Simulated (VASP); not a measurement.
# VSe2 (P-3m1) in VASP: further runs, part 3 of 3

VASP 6.6.1.

### Step 5. Relaxation of shape and atoms at fixed volume, PBEsol, collinear spin, ferromagnetic start (a relaxed cell with its volume scaled by 1.09)

File INCAR:

```
SYSTEM = VSe2
  PREC = Accurate
  ENCUT = 520
  EDIFF = 1E-7
  ISMEAR = 0
  SIGMA = 0.02
  LREAL = .False.
  LASPH = .True.
  NELM = 100
  ALGO = Fast
  ISIF = 4
  LWAVE = .False.
  LCHARG = .False.
  ISPIN = 2
  MAGMOM = 1 0 0
  LORBIT = 11
  LMAXMIX = 4
  GGA = PS
  IBRION = 2
  NSW = 80
  EDIFFG = -0.002
```

File KPOINTS:

```
regular mesh
0
Gamma
  12 12 6
  0 0 0
```

File POSCAR:

```
VSe2                                    
1.0
    3.3766502456      0.0000000000     -0.0000000000
   -1.6883251229      2.9242648928      0.0000000000
   -0.0000000000     -0.0000000000      6.3264070044
  V               Se            
     1     2
Direct
     0.0000000000000000    0.0000000000000000    0.0000000000000000
     0.3333333300000021    0.6666666699999979    0.2554860512043283
     0.6666666699999979    0.3333333300000021    0.7445139487956718
```

Potentials or basis: VASP PAW PBE potentials, release 64 (V_sv, Se).

On the command line:

```
cat potpaw_PBE.64/V_sv/POTCAR potpaw_PBE.64/Se/POTCAR > POTCAR
mpirun -np 1 vasp_std > vasp.out
```

OUTCAR:

```text
SYSTEM = VSe2
   PREC = Accurate
   ENCUT = 520
   EDIFF = 1E-7
   ISMEAR = 0
   LREAL = .False.
   LASPH = .True.
   NELM = 100
   ISIF = 4
   ISPIN = 2
   LORBIT = 11
   GGA = PS
   IBRION = 2
   NSW = 80
   EDIFFG = -0.002

 ion  position               nearest neighbor table
   1  0.000  0.000  0.000-   2 2.53   3 2.53   3 2.53   2 2.53   3 2.53   2 2.53
   2  0.333  0.667  0.255-   1 2.53   1 2.53   1 2.53
   3  0.667  0.333  0.745-   1 2.53   1 2.53   1 2.53

  LATTYP: Found a hexagonal cell.
 ALAT       =     3.3766502456
 C/A-ratio  =     1.8735748580

  Lattice vectors:

 A1 = (   3.3766502456,   0.0000000000,   0.0000000000)
 A2 = (  -1.6883251229,   2.9242648928,   0.0000000000)
 A3 = (   0.0000000000,   0.0000000000,   6.3264070044)

Analysis of symmetry for initial positions (statically):
=====================================================================
 Subroutine PRICEL returns:
 Original cell was already a primitive cell.

 Routine SETGRP: Setting up the symmetry group for a
 hexagonal supercell.

 Subroutine GETGRP returns: Found 12 space group operations
 (whereof 12 operations were pure point group operations)
 out of a pool of 24 trial point group operations.

The static configuration has the point symmetry D_3d.

[... 294 lines left out ...]

------------------------ aborting loop because EDIFF is reached ----------------------------------------
[... 69 lines left out ...]
--------------------------------------- Ionic step       11  -------------------------------------------

 number of electron      25.0000005 magnetization       0.4666107

 Free energy of the ion-electron system (eV)
  ---------------------------------------------------
  ext. energy  EPLUGINS =         0.00000000
  ---------------------------------------------------
  free energy    TOTEN  =       -19.48741141 eV

  energy without entropy =      -19.48719201  energy(sigma->0) =      -19.48730171

 E-fermi :   4.8651     XC(G=0): -10.2146

 val. band max:        4.8535554838   @ k =   0.3333   0.1667   0.5000
 cond. band min:       4.8765954510   @ k =   0.0833  -0.0000   0.0000
 fundamental gap:      0.0230399672
 Fermi energy:         4.8650628167

 spin component 1

 k-point     1 :       0.0000    0.0000    0.0000
  band No.  band energies     occupation
      1     -59.7509      1.00000
      2     -33.7012      1.00000
      3     -33.7012      1.00000
      4     -33.6574      1.00000
      5      -9.7840      1.00000
      6      -8.6365      1.00000
[... 459 lines left out ...]
      6      -8.4537      1.00000
[... 9 lines left out ...]
     16       7.1557      0.00000
     17       7.9670      0.00000

 [... further k-points ...]

 spin component 2

 k-point     1 :       0.0000    0.0000    0.0000
  band No.  band energies     occupation
      1     -59.2870      1.00000
      2     -33.2569      1.00000
      3     -33.2569      1.00000
      4     -33.1682      1.00000
      5      -9.7840      1.00000
      6      -8.6522      1.00000
[... 501 lines left out ...]
  FREE ENERGIE OF THE ION-ELECTRON SYSTEM (eV)
  ---------------------------------------------------
  free  energy   TOTEN  =       -19.4874114108 eV

  energy  without entropy=      -19.4871920117  energy(sigma->0) =      -19.48730171

 reached required accuracy - stopping structural energy minimisation

 total charge

# of ion       s       p       d       tot
------------------------------------------
    1        2.246   6.226   3.066  11.538
    2        1.482   2.312   0.054   3.848
    3        1.482   2.312   0.054   3.848
--------------------------------------------------
tot          5.211  10.850   3.174  19.235

 magnetization (x)

# of ion       s       p       d       tot
------------------------------------------
    1        0.006   0.004   0.461   0.471
    2       -0.000  -0.026   0.003  -0.023
    3       -0.000  -0.026   0.003  -0.023
--------------------------------------------------
tot          0.005  -0.047   0.467   0.425
```

OSZICAR:

```text
N       E                     dE             d eps       ncg     rms          rms(c)
DAV:   1     0.195414857372E+03    0.19541E+03   -0.12419E+04  6936   0.140E+03
DAV:   2    -0.847692632274E+01   -0.20389E+03   -0.20080E+03  7328   0.362E+02
[... 118 lines left out ...]
RMM:   2    -0.194876685965E+02   -0.86250E-05   -0.10227E-03  6820   0.257E-01    0.155E-01
RMM:   3    -0.194874417573E+02    0.22684E-03   -0.37244E-04  6800   0.195E-01    0.395E-02
RMM:   4    -0.194874118210E+02    0.29936E-04   -0.68450E-05  6831   0.544E-02    0.106E-02
RMM:   5    -0.194874114400E+02    0.38101E-06   -0.86187E-06  7138   0.230E-02    0.640E-03
RMM:   6    -0.194874113716E+02    0.68469E-07   -0.15262E-06  6891   0.111E-02    0.314E-03
RMM:   7    -0.194874114108E+02   -0.39193E-07   -0.33465E-07  4930   0.493E-03
  11 F= -.19487411E+02 E0= -.19487302E+02  d E =-.201908E-04  mag=     0.4666
```

CONTCAR:

```text
VSe2
   1.00000000000000
     3.2930622526311510    0.0000000000297109   -0.0000000000000000
    -1.6465311263873690    2.8518755671986944   -0.0000000000000000
    -0.0000000000000001   -0.0000000000000000    6.6516502295425450
  V               Se
     1     2
Direct
     1.0000000000000000    0.0000000000000000    1.0000000000000000
     0.3333333300000021    0.6666666699999979    0.2364225597287697
     0.6666666699999979    0.3333333300000021    0.7635774402712303

  0.00000000E+00  0.00000000E+00  0.00000000E+00
  0.00000000E+00  0.00000000E+00  0.00000000E+00
  0.00000000E+00  0.00000000E+00  0.00000000E+00
```

Run time: 12 min. Hardware: 1 thread of Intel Xeon 6975P-C (Granite Rapids), shared host; peak memory 0.34 GiB.

Results:

| Item | Value |
| --- | --- |
| Free energy | -19.4874 eV |
| Energy gained by relaxing | 33.2 meV/atom |
| Ionic steps | 11 |
| Pressure after relaxing | -1.1 GPa |
| Band gap on the k mesh | none (metal or under the smearing width) |
| Net moment | 0.47 μB per cell |
| Site moments | V +0.47; Se -0.02 μB |
| Valence electrons inside the program's atomic spheres | V 11.54; Se 3.85 |

The path:
```csv
step,energy change (eV),largest force (eV/Å),pressure (GPa),volume (Å³)
1,0.0000,0.8780,-7.09,62.47
2,-0.0513,0.3396,-4.79,62.47
3,-0.0569,0.0776,-3.69,62.47
4,-0.0734,0.0402,-3.14,62.47
5,-0.0986,0.0732,-1.07,62.47
6,-0.0991,0.0910,-0.67,62.47
7,-0.0993,0.0630,-1.27,62.47
8,-0.0997,0.0047,-1.01,62.47
9,-0.0997,0.0026,-0.99,62.47
10,-0.0997,0.0029,-1.04,62.47
11,-0.0997,0.0003,-1.08,62.47
```

Final structure:
```
CELL_PARAMETERS angstrom
3.29306 0.00000 0.00000
-1.64653 2.85188 0.00000
0.00000 0.00000 6.65165
ATOMIC_POSITIONS crystal
V 0.00000 0.00000 0.00000
Se 0.33333 0.66667 0.23642
Se 0.66667 0.33333 0.76358
```

Caveat: the PAW data sets were made with another functional, which shifts forces and pressure a little; this functional lacks dispersion, which binds the layers, so the pressure and a relaxed spacing across them are unreliable.

### Step 6. Overview

```tsv
cell	gap on the mesh (eV)	pressure (GPa)	moment (μB)
relaxed at fixed volume from: a relaxed cell with its volume scaled by 0.94	none	2.5	0.34
relaxed at fixed volume from: a relaxed cell with its volume scaled by 1.06	none	-1.0	0.46
relaxed at fixed volume from: a relaxed cell with its volume scaled by 0.91	none	4.6	0.16
relaxed at fixed volume from: a relaxed cell with its volume scaled by 1.09	none	-1.1	0.47
```

Alike in all rows: task relaxation of shape and atoms at fixed volume; level PBEsol; potentials or basis VASP PAW PBE potentials, release 64 (V_sv, Se); spin collinear, ferromagnetic start; k mesh 12 × 12 × 6; cutoff (eV) 520; smearing gaussian 0.02 eV.

Caveats: the PAW data sets were made with another functional, which shifts forces and pressure a little; this functional lacks dispersion, which binds the layers, so the pressure and a relaxed spacing across them are unreliable.

Total energies depend on the potentials used, so only differences within one code and one set of settings carry meaning.
